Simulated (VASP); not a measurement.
# Interstitial B in a supercell of Ta2N, part 4 of 5

Aim: the formation energy and local structure of interstitial B in Ta2N. The start is a computed cell from the Materials Project.

VASP 6.6.1, plane waves and PAW; the level of theory is named at each step.

So far. Step 5 (Relaxing the atoms): The run ended after 5 ionic steps, 0.024 eV below its first step, once the forces on the free atoms met EDIFFG = -0.03. Step 5 (Relaxing the atoms): Energy at zero smearing: -16.62470 eV.

### 6. Reference Ta

This step: PBE; plane waves and PAW (Ta) (VASP 6.6.1).

System of this step: Ta. It takes space group Im-3m (No. 229, cubic). Conventional cell: a = 3.310 Å, b = 3.310 Å, c = 3.310 Å, α = 90.00°, β = 90.00°, γ = 90.00°. Nearest to Ta lie 8 Ta at 2.87 Å.

Ta is not exchanged here; its energy serves the host's formation enthalpy.

Input file INCAR:

```
SYSTEM = Ta
PREC = Normal
ENCUT = 400
EDIFF = 1E-05
NELM = 120
ISMEAR = 1
SIGMA = 0.1
LREAL = Auto
ALGO = Fast
GGA = PE
NBANDS = 8
LASPH = .TRUE.
LORBIT = 11
LWAVE = .FALSE.
LCHARG = .FALSE.
KPAR = 4
IBRION = 2
NSW = 25
ISIF = 3
EDIFFG = -0.02
POTIM = 0.4
```

Input file POSCAR:

```
Ta
1.0
   -1.6550000000      1.6550000000      1.6550000000
    1.6550000000     -1.6550000000      1.6550000000
    1.6550000000      1.6550000000     -1.6550000000
Ta
1
Direct
    0.0000000000      0.0000000000      0.0000000000
```

Input file KPOINTS:

```
Automatic mesh
0
Gamma
11 11 11
0 0 0
```

PAW data sets: Ta (PBE family, release 64).

Command:

```
$ mpirun -np 4 vasp_std
```

The log of the run:

```text
[banner, memory and clock lines left out]
running    4 mpi-ranks, on    1 nodes
 distrk:  each k-point on    1 cores,    4 groups
 distr:  one band on    1 cores,    1 groups

 POSCAR found type information on POSCAR Ta
 POSCAR found :  1 types and       1 ions
 [... a notice as in an earlier step ...]

 LDA part: xc-table for (Slater+PW92), standard interpolation
 POSCAR, INCAR and KPOINTS ok, starting setup
 FFT: planning ... GRIDC
 FFT: planning ... GRID_SOFT
 FFT: planning ... GRID
 WAVECAR not read
 entering main loop
       N       E                     dE             d eps       ncg     rms          rms(c)
DAV:   1    -0.431376563216E+01   -0.43138E+01   -0.16457E+03   928   0.356E+02
DAV:   2    -0.123140668275E+02   -0.80003E+01   -0.77550E+01  1312   0.562E+01
DAV:   3    -0.123515028515E+02   -0.37436E-01   -0.37436E-01  1032   0.507E+00
DAV:   4    -0.123515236471E+02   -0.20796E-04   -0.20796E-04  1392   0.940E-02
DAV:   5    -0.123515236585E+02   -0.11419E-07   -0.11522E-07  1064   0.144E-03    0.133E+01
RMM:   6    -0.120170275010E+02    0.33450E+00   -0.12993E-01   896   0.228E+00    0.665E+00
RMM:   7    -0.118654338008E+02    0.15159E+00   -0.23235E-01   896   0.294E+00    0.551E-01
RMM:   8    -0.118662874547E+02   -0.85365E-03   -0.11030E-02   896   0.916E-01    0.199E-01
RMM:   9    -0.118663329883E+02   -0.45534E-04   -0.17463E-03   896   0.255E-01    0.122E-01
RMM:  10    -0.118663201507E+02    0.12838E-04   -0.42738E-04   896   0.121E-01    0.619E-02
RMM:  11    -0.118663248412E+02   -0.46905E-05   -0.72153E-05   848   0.478E-02
   1 F= -.11866325E+02 E0= -.11866670E+02  d E =-.118663E+02
 curvature:   0.00 expect dE= 0.000E+00 dE for cont linesearch  0.000E+00
 trial: gam= 0.00000 g(F)=  0.304E-64 g(S)=  0.163E-02 ort = 0.000E+00 (trialstep = 0.100E+01)
 search vector abs. value=  0.163E-02
 bond charge predicted
       N       E                     dE             d eps       ncg     rms          rms(c)
DAV:   1    -0.118663819101E+02   -0.61759E-04   -0.43461E-02  1184   0.152E+00    0.430E-01
RMM:   2    -0.118660421830E+02    0.33973E-03   -0.14722E-04   896   0.828E-02    0.213E-01
RMM:   3    -0.118659237001E+02    0.11848E-03   -0.17937E-04   894   0.756E-02    0.579E-03
RMM:   4    -0.118659259987E+02   -0.22987E-05   -0.75966E-06   649   0.239E-02
   2 F= -.11865926E+02 E0= -.11866438E+02  d E =0.398842E-03
 trial-energy change:    0.000399  1 .order    0.000460   -0.001630    0.002550
 step:   0.4112(harm=  0.3900)  dis= 0.00000  next Energy=   -11.866664 (dE=-0.339E-03)
 bond charge predicted
       N       E                     dE             d eps       ncg     rms          rms(c)
DAV:   1    -0.118668597489E+02   -0.93605E-03   -0.15112E-02  1048   0.892E-01    0.267E-01
RMM:   2    -0.118667289212E+02    0.13083E-03   -0.56969E-05   882   0.521E-02    0.134E-01
RMM:   3    -0.118666708705E+02    0.58051E-04   -0.70778E-05   880   0.476E-02    0.300E-03
RMM:   4    -0.118666708857E+02   -0.15130E-07   -0.28795E-06   524   0.151E-02
   3 F= -.11866671E+02 E0= -.11867086E+02  d E =-.346044E-03
 curvature:  -0.19 expect dE=-0.113E-06 dE for cont linesearch -0.113E-06
 trial: gam= 0.00000 g(F)=  0.403E-65 g(S)=  0.580E-06 ort =-0.308E-04 (trialstep = 0.882E+00)
 search vector abs. value=  0.580E-06
 reached required accuracy - stopping structural energy minimisation
```

Elapsed: 4 s, on 4 MPI ranks of Intel Xeon Platinum 8259CL at 2.50GHz (Skylake/Cascade Lake), shared host; peak memory 0.41 GiB.

OUTCAR, selected parts (step 6):

```text
   k-points           NKPTS =     56   k-points in BZ     NKDIM =     56   number of bands    NBANDS=      8

   ENCUT  =  400.0 eV  29.40 Ry    5.42 a.u.   4.67  4.67  4.67*2*pi/ulx,y,z

   NELECT =       5.0000    total number of electrons

 E-fermi :   5.7291

 k-point     1 :       0.0000    0.0000    0.0000
  band No.  band energies     occupation
      1      -2.1549      2.00000
      2       6.4869     -0.00000
      3       6.4869     -0.00000
      4       6.4869     -0.00000
      5       9.7516      0.00000
      6       9.7516      0.00000
    ...

  Total        0.0022385      0.0022385      0.0022385     -0.0000000      0.0000000     -0.0000000
  in kB        0.1989192      0.1989192      0.1989192     -0.0000000      0.0000000     -0.0000000
  external PRESSURE =       0.1989192 kB  Pullay stress =       0.0000000 kB

 POSITION                                       TOTAL-FORCE (eV/Angst)
 -----------------------------------------------------------------------------------
      0.00000      0.00000      0.00000         0.000000      0.000000      0.000000
 -----------------------------------------------------------------------------------
    total drift:                                0.000000     -0.000000     -0.000000

  FREE ENERGIE OF THE ION-ELECTRON SYSTEM (eV)
  ---------------------------------------------------
  free  energy   TOTEN  =       -11.8666708857 eV

  energy  without entropy=      -11.8679152177  energy(sigma->0) =      -11.86708566

[... 1 part as in an earlier step ...]

[... 15 further parts left out ...]
```

CONTCAR:

```
Ta
   1.00000000000000
    -1.6518839747466179    1.6518839747466179    1.6518839747466179
     1.6518839747466179   -1.6518839747466179    1.6518839747466179
     1.6518839747466179    1.6518839747466179   -1.6518839747466179
  Ta
     1
Direct
     0.0000000000000000    0.0000000000000000    0.0000000000000000
```

The run keeps the 48 symmetry operations of its start, so it cannot find a distortion of lower symmetry.

Relaxation path:

```tsv
step	energy less that of the first step (eV)	largest force (eV/Å)	pressure (GPa)	volume (Å³)
1	0.0000	0.0000	-1.05	18.13
2	0.0004	0.0000	1.66	17.88
3	-0.0003	0.0000	0.02	18.03
```

```tsv
conventional cell, symmetrised	before	after	change
a (Å)	3.310	3.304	-0.2 %
b (Å)	3.310	3.304	-0.2 %
c (Å)	3.310	3.304	-0.2 %
volume (Å³/atom)	18.13	18.03	-0.6 %
```

The relaxed structure:

```
Ta
1.0
    -1.65188    1.65188    1.65188
     1.65188   -1.65188    1.65188
     1.65188    1.65188   -1.65188
Ta
1
Direct
  0.00000 0.00000 0.00000
```

Numbers from this step:

| Quantity | Value |
| --- | --- |
| electronic cycles | 19 |
| electrons | 5 |
| free energy (TOTEN) | -11.87 eV |
| energy at zero smearing | -11.87 eV |
| Fermi energy | 5.729 eV |
| metallic | yes |

The run ended after 3 ionic steps, 0.000 eV below its first step, once forces and stress met EDIFFG = -0.02.

Energy at zero smearing: -11.86709 eV.

### 7. The defect cell

This step: PBE; plane waves and PAW (Ta, N, B) (VASP 6.6.1).

System of this step: Ta24BN12. The cell holds 37 atoms: 24 Ta, 12 N and 1 B. Cell: a = 7.241 Å, b = 7.241 Å, c = 17.245 Å, α = 124.1°, β = 124.1°, γ = 96.3°. It derives from Ta2N. Nearest the centre at fractional (0.250, 0.250, 0.000): B37 at 0.00 Å, Ta11 at 2.15 Å, Ta24 at 2.15 Å, Ta13 at 2.15 Å, Ta10 at 2.15 Å, Ta1 at 2.15 Å, Ta22 at 2.15 Å, N25 at 2.42 Å.

The host is treated as a metal, since its gap is under 0.3 eV or closed. The run keeps 4 symmetry operations, which cuts the number of k-points but bars distortions that break them. The atoms relax at the host's fixed cell.

Input file INCAR:

```
SYSTEM = Ta24BN12
PREC = Normal
ENCUT = 400
EDIFF = 1E-05
NELM = 120
ISMEAR = 1
SIGMA = 0.2
LREAL = Auto
ALGO = Fast
GGA = PE
NBANDS = 120
LASPH = .TRUE.
LORBIT = 11
LWAVE = .FALSE.
LCHARG = .TRUE.
KPAR = 4
IBRION = 2
NSW = 50
ISIF = 2
EDIFFG = -0.03
POTIM = 0.4
MAXMIX = 40
ISYM = 2
```

Input file POSCAR:

```
Ta24BN12
1.0
   -4.6697912147      2.6961052148      4.8321677072
    4.6697912147     -2.6961052148      4.8321677072
    4.6697912145      8.0883156444    -14.4965031216
Ta N B
24 12 1
Direct
    0.4606602900      0.2939936200      0.1666666700
    0.9606602900      0.7939936200      0.1666666700
    0.9606602900      0.2939936200      0.3333333300
    0.4606602900      0.7939936200      0.3333333300
    0.4606602900      0.2939936200      0.5000000000
    0.9606602900      0.7939936200      0.5000000000
    0.9606602900      0.2939936200      0.6666666700
    0.4606602900      0.7939936200      0.6666666700
    0.4606602900      0.2939936200      0.8333333300
    0.9606602900      0.7939936200      0.8333333300
    0.9606602900      0.2939936200      0.0000000000
    0.4606602900      0.7939936200      0.0000000000
    0.5393397100      0.7060063800      0.1666666700
    0.0393397100      0.2060063800      0.1666666700
    0.0393397100      0.7060063800      0.3333333300
    0.5393397100      0.2060063800      0.3333333300
    0.5393397100      0.7060063800      0.5000000000
    0.0393397100      0.2060063800      0.5000000000
    0.0393397100      0.7060063800      0.6666666700
    0.5393397100      0.2060063800      0.6666666700
    0.5393397100      0.7060063800      0.8333333300
    0.0393397100      0.2060063800      0.8333333300
    0.0393397100      0.7060063800      0.0000000000
    0.5393397100      0.2060063800      0.0000000000
    0.0000000000      0.0000000000      0.0000000000
    0.5000000000      0.5000000000      0.0000000000
    0.5000000000      0.0000000000      0.1666666700
    0.0000000000      0.5000000000      0.1666666700
    0.0000000000      0.0000000000      0.3333333300
    0.5000000000      0.5000000000      0.3333333300
    0.5000000000      0.0000000000      0.5000000000
    0.0000000000      0.5000000000      0.5000000000
    0.0000000000      0.0000000000      0.6666666700
    0.5000000000      0.5000000000      0.6666666700
    0.5000000000      0.0000000000      0.8333333300
    0.0000000000      0.5000000000      0.8333333300
    0.2500000000      0.2500000000      0.0000000000
```

Input file KPOINTS:

```
Automatic mesh
0
Gamma
5 5 5
0 0 0
```

Potentials, in the order of the species: Ta, N and B (PBE family, release 64).

Command:

```
$ mpirun -np 4 vasp_std
```

The log of the run:

```text
[banner, memory and clock lines left out]
running    4 mpi-ranks, on    1 nodes
 distrk:  each k-point on    1 cores,    4 groups
 distr:  one band on    1 cores,    1 groups

 POSCAR found type information on POSCAR TaN B
 POSCAR found :  3 types and      37 ions
 LDA part: xc-table for (Slater+PW92), standard interpolation
 POSCAR, INCAR and KPOINTS ok, starting setup
 FFT: planning ... GRIDC
 FFT: planning ... GRID_SOFT
 FFT: planning ... GRID
 WAVECAR not read
 entering main loop
       N       E                     dE             d eps       ncg     rms          rms(c)
DAV:   1     0.560252021818E+03    0.56025E+03   -0.70940E+04  9360   0.110E+03
DAV:   2    -0.382243403240E+03   -0.94250E+03   -0.90931E+03 12032   0.237E+02
DAV:   3    -0.462227963064E+03   -0.79985E+02   -0.77713E+02 12392   0.661E+01
DAV:   4    -0.464846684068E+03   -0.26187E+01   -0.25664E+01 12256   0.116E+01
DAV:   5    -0.464939683091E+03   -0.92999E-01   -0.92150E-01 12824   0.189E+00    0.979E+01
RMM:   6    -0.422792681434E+03    0.42147E+02   -0.19327E+02  9378   0.275E+01    0.464E+01
RMM:   7    -0.420126787126E+03    0.26659E+01   -0.28270E+01  9435   0.130E+01    0.188E+01
RMM:   8    -0.419730222334E+03    0.39656E+00   -0.11607E+01  9745   0.659E+00    0.248E+00
RMM:   9    -0.419574099940E+03    0.15612E+00   -0.25699E+00 10051   0.315E+00    0.121E+00
RMM:  10    -0.419596536682E+03   -0.22437E-01   -0.66005E-01 10947   0.139E+00    0.731E-01
RMM:  11    -0.419595431626E+03    0.11051E-02   -0.94454E-02 10715   0.564E-01    0.407E-01
RMM:  12    -0.419596578095E+03   -0.11465E-02   -0.21760E-02 10544   0.275E-01    0.157E-01
RMM:  13    -0.419596750363E+03   -0.17227E-03   -0.58478E-03 11455   0.126E-01    0.902E-02
RMM:  14    -0.419596874154E+03   -0.12379E-03   -0.20652E-03 10901   0.813E-02    0.546E-02
RMM:  15    -0.419596813529E+03    0.60625E-04   -0.34606E-04 10139   0.387E-02    0.236E-02
RMM:  16    -0.419596811758E+03    0.17704E-05   -0.20948E-04  9799   0.269E-02    0.828E-03
RMM:  17    -0.419596810838E+03    0.91974E-06   -0.21838E-05  6269   0.116E-02
   1 F= -.41959681E+03 E0= -.41959607E+03  d E =-.419597E+03
 curvature:   0.00 expect dE= 0.000E+00 dE for cont linesearch  0.000E+00
 trial: gam= 0.00000 g(F)=  0.456E+00 g(S)=  0.000E+00 ort = 0.000E+00 (trialstep = 0.100E+01)
 search vector abs. value=  0.456E+00
 bond charge predicted
       N       E                     dE             d eps       ncg     rms          rms(c)
DAV:   1    -0.419795830679E+03   -0.19902E+00   -0.57922E+01  9776   0.211E+01    0.263E+00
RMM:   2    -0.419913556309E+03   -0.11773E+00   -0.12337E+00  9584   0.262E+00    0.160E+00
RMM:   3    -0.419880167456E+03    0.33389E-01   -0.25854E-01 10606   0.111E+00    0.775E-01
RMM:   4    -0.419878171626E+03    0.19958E-02   -0.80473E-02 10791   0.581E-01    0.190E-01
RMM:   5    -0.419879302881E+03   -0.11313E-02   -0.15330E-02 11001   0.257E-01    0.155E-01
RMM:   6    -0.419879480233E+03   -0.17735E-03   -0.34953E-03 11298   0.114E-01    0.120E-01
RMM:   7    -0.419879343998E+03    0.13623E-03   -0.12360E-03 10016   0.698E-02    0.301E-02
RMM:   8    -0.419879370447E+03   -0.26449E-04   -0.25623E-04 11226   0.331E-02    0.160E-02
RMM:   9    -0.419879373310E+03   -0.28627E-05   -0.45691E-05  7675   0.148E-02
   2 F= -.41987937E+03 E0= -.41988013E+03  d E =-.282562E+00
[... from here on, the cycles between the ionic steps are left out ...]
   3 F= -.41989958E+03 E0= -.41990056E+03  d E =-.302768E+00
   4 F= -.41996124E+03 E0= -.41996251E+03  d E =-.616615E-01
   5 F= -.41997513E+03 E0= -.41997668E+03  d E =-.755465E-01
   6 F= -.41999837E+03 E0= -.42000052E+03  d E =-.232467E-01
   7 F= -.41999987E+03 E0= -.42000219E+03  d E =-.247411E-01
   8 F= -.42000335E+03 E0= -.42000562E+03  d E =-.348466E-02
   9 F= -.42000352E+03 E0= -.42000578E+03  d E =-.365713E-02
 curvature:  -0.93 expect dE=-0.649E-03 dE for cont linesearch -0.299E-06
 trial: gam= 0.15754 g(F)=  0.694E-03 g(S)=  0.000E+00 ort = 0.397E-04 (trialstep = 0.137E+01)
 search vector abs. value=  0.829E-03
 bond charge predicted
       N       E                     dE             d eps       ncg     rms          rms(c)
DAV:   1    -0.420003810007E+03   -0.28790E-03   -0.17568E-01  9936   0.121E+00    0.107E-01
RMM:   2    -0.420004079991E+03   -0.26998E-03   -0.29489E-03  9749   0.138E-01    0.743E-02
RMM:   3    -0.420004094007E+03   -0.14016E-04   -0.70176E-04 10589   0.572E-02    0.530E-02
RMM:   4    -0.420004092942E+03    0.10658E-05   -0.17049E-04 10587   0.259E-02    0.347E-02
RMM:   5    -0.420004082511E+03    0.10430E-04   -0.49164E-05  7523   0.151E-02    0.155E-02
RMM:   6    -0.420004082601E+03   -0.89402E-07   -0.28539E-05  6164   0.988E-03
  10 F= -.42000408E+03 E0= -.42000637E+03  d E =-.559080E-03
 trial-energy change:   -0.000559  1 .order   -0.000549   -0.000963   -0.000135
 step:   1.5992(harm=  1.5992)  dis= 0.00255  next Energy=  -420.004084 (dE=-0.560E-03)
 reached required accuracy - stopping structural energy minimisation
```

Run time: 46 min. Hardware: 4 MPI ranks; peak memory 4.3 GiB.

OUTCAR, selected parts (step 7):

```text
   k-points           NKPTS =     39   k-points in BZ     NKDIM =     39   number of bands    NBANDS=    120

   NELECT =     183.0000    total number of electrons

 E-fermi :   7.9094

 k-point     1 :       0.0000    0.0000    0.0000
  band No.  band energies     occupation
    ...
     88       7.5508      2.02941
     89       7.6101      2.05559
     90       7.6337      2.06503
     91       7.6551      2.07027
     92       7.7100      2.04968
     93       8.0092      0.26108
     94       8.0157      0.22634
     95       8.1017     -0.04127
     96       8.1450     -0.07019
     97       8.1638     -0.07028
    ...

  Total        1.0143582      1.1480294     15.7436229      0.1157627      0.1813487     -0.3141067
  in kB        3.3391479      3.7791777     51.8261533      0.3810770      0.5969786     -1.0340022
  external PRESSURE =      19.6481596 kB  Pullay stress =       0.0000000 kB

 POSITION                                       TOTAL-FORCE (eV/Angst)
 -----------------------------------------------------------------------------------
      0.01531      1.80778      1.18830         0.000756     -0.000084     -0.000779
     -0.00288      1.82132      6.08586        -0.000087     -0.007705      0.000691
     -1.55080      4.49675      1.23712         0.001203      0.006301     -0.003037
      3.11563      1.81505      1.24572        -0.001100      0.002558      0.004496
      1.55677      4.50109     -3.59769        -0.002282     -0.001756     -0.005814
      1.55012      4.48957      1.23448         0.000380      0.002854     -0.005814
      0.00009      7.18297     -3.59505        -0.004855     -0.004192     -0.003037
      4.65572      4.48258     -3.58645        -0.002765     -0.000327      0.004496
      3.09104      7.18015     -8.41064         0.006630      0.003928      0.000691
      3.11186      7.17117     -3.64387         0.000451     -0.000613     -0.000779
     -3.12412      1.80371      6.01527        -0.001149      0.000663     -0.001719
      1.55564     -0.89815      6.09276        -0.003370      0.001945      0.015130
      1.55793      0.91715      3.64387        -0.000451      0.000613      0.000779
      1.57875      0.90817     -1.25370        -0.006630     -0.003928     -0.000691
      4.68386      0.90963     -1.24572         0.002765      0.000327     -0.004496
     -0.00009      3.60145     -1.23712         0.004855      0.004192      0.003037
      3.11967      3.59875     -1.23448        -0.000380     -0.002854      0.005814
      3.11302      3.58722     -6.06665         0.002282      0.001756      0.005814
      6.22396      3.57716     -6.07789         0.001100     -0.002558     -0.004496
      1.55080      6.28767     -6.06928        -0.001203     -0.006301      0.003037
      4.67267      6.26699     -6.08586         0.000087      0.007705     -0.000691
      4.65448      6.28053    -10.85264        -0.000756      0.000084      0.000779
      3.11415     -1.79796      3.57157         0.003370     -0.001945     -0.015130
     -1.54567      0.89239      3.64907         0.001149     -0.000663      0.001719
[...]
-----------------------------------------------------------------------------------
    total drift:                                0.000000      0.000000     -0.000000

  FREE ENERGIE OF THE ION-ELECTRON SYSTEM (eV)
  ---------------------------------------------------
  free  energy   TOTEN  =      -420.0040826008 eV

  energy  without entropy=     -420.0109549369  energy(sigma->0) =     -420.00637338

[... 6 parts as in an earlier step ...]

[... 11 further parts left out ...]
```

The run keeps the 4 symmetry operations of its start, so it cannot find a distortion of lower symmetry.

The steps of the relaxation:

```tsv
step	energy less that of the first step (eV)	largest force (eV/Å)
1	0.0000	1.8834
2	-0.2826	0.6977
3	-0.3028	0.4311
4	-0.3644	0.3037
5	-0.3783	0.3168
6	-0.4016	0.0766
7	-0.4031	0.0899
8	-0.4065	0.0374
9	-0.4067	0.0529
10	-0.4073	0.0156
```

The atoms that moved most (Å):

```tsv
atom	dx	dy	dz	length
N25	-0.007	0.004	-0.159	0.159
N26	0.007	-0.004	0.159	0.159
Ta11	-0.011	0.006	-0.047	0.049
Ta24	0.011	-0.006	0.047	0.049
Ta10	-0.001	-0.018	-0.042	0.046
Ta13	0.001	0.018	0.042	0.046
Ta1	0.015	0.010	-0.042	0.046
Ta22	-0.015	-0.010	0.042	0.046
```

Final coordinates:

```
Ta N B
1.0
    -4.66979    2.69611    4.83217
     4.66979   -2.69611    4.83217
     4.66979    8.08832  -14.49650
Ta N B
24 12 1
Direct
  0.45822 0.29304 0.16845
  0.96749 0.79815 0.16873
  0.96194 0.29591 0.33394
  0.46551 0.79759 0.33510
  0.46248 0.29513 0.50071
  0.96034 0.79300 0.49929
  0.96011 0.29407 0.66606
  0.46020 0.79229 0.66490
  0.46130 0.29195 0.83127
  0.95287 0.78770 0.83155
  0.95692 0.28792 0.00000
  0.46387 0.79700 0.00000
  0.54713 0.71230 0.16845
  0.03870 0.20805 0.16873
  0.03980 0.70771 0.33510
  0.53989 0.20593 0.33394
  0.53966 0.70700 0.50071
  0.03752 0.20487 0.49929
  0.03449 0.70241 0.66490
  0.53806 0.20409 0.66606
  0.53251 0.70185 0.83127
  0.04178 0.20696 0.83155
  0.03613 0.70300 0.00000
  0.54308 0.21208 0.00000
  0.98431 0.98277 0.00000
  0.51569 0.51723 0.00000
  0.50047 0.00047 0.16698
  0.00561 0.50561 0.17041
  0.00629 0.00513 0.33546
  0.50008 0.50124 0.33546
  0.49724 0.99724 0.49816
  0.00276 0.50276 0.50184
  0.99992 0.99876 0.66454
  0.49371 0.49487 0.66454
  0.49439 0.99439 0.82959
  0.99953 0.49953 0.83302
  0.25000 0.25000 0.00000
```

Numbers from this step:

| Item | Value |
| --- | --- |
| electronic cycles | 79 |
| electrons | 183 |
| free energy (TOTEN) | -420.0041 eV |
| energy at zero smearing | -420.0064 eV |
| Fermi energy | 7.909 eV |

(Part 4 of 5 ends here.)

[Lines on the potential files, build, host, timing and source positions are cut from VASP's logs without a mark.]

[Logs are printed without paths, hosts, clocks, repeated set-up lines and the standing remarks that a program may print on its own settings, such as how far it seeks lower states.]

[Hosts, paths, dates, database ids (printed as entryN), source tags and the programs' standing remarks are cut or masked in the printed files.]

[Runs that stopped without an error message from VASP are left out.]

[In band tables of VASP the shares of atoms and orbitals are scaled to a sum of 1 inside the atoms' spheres.]
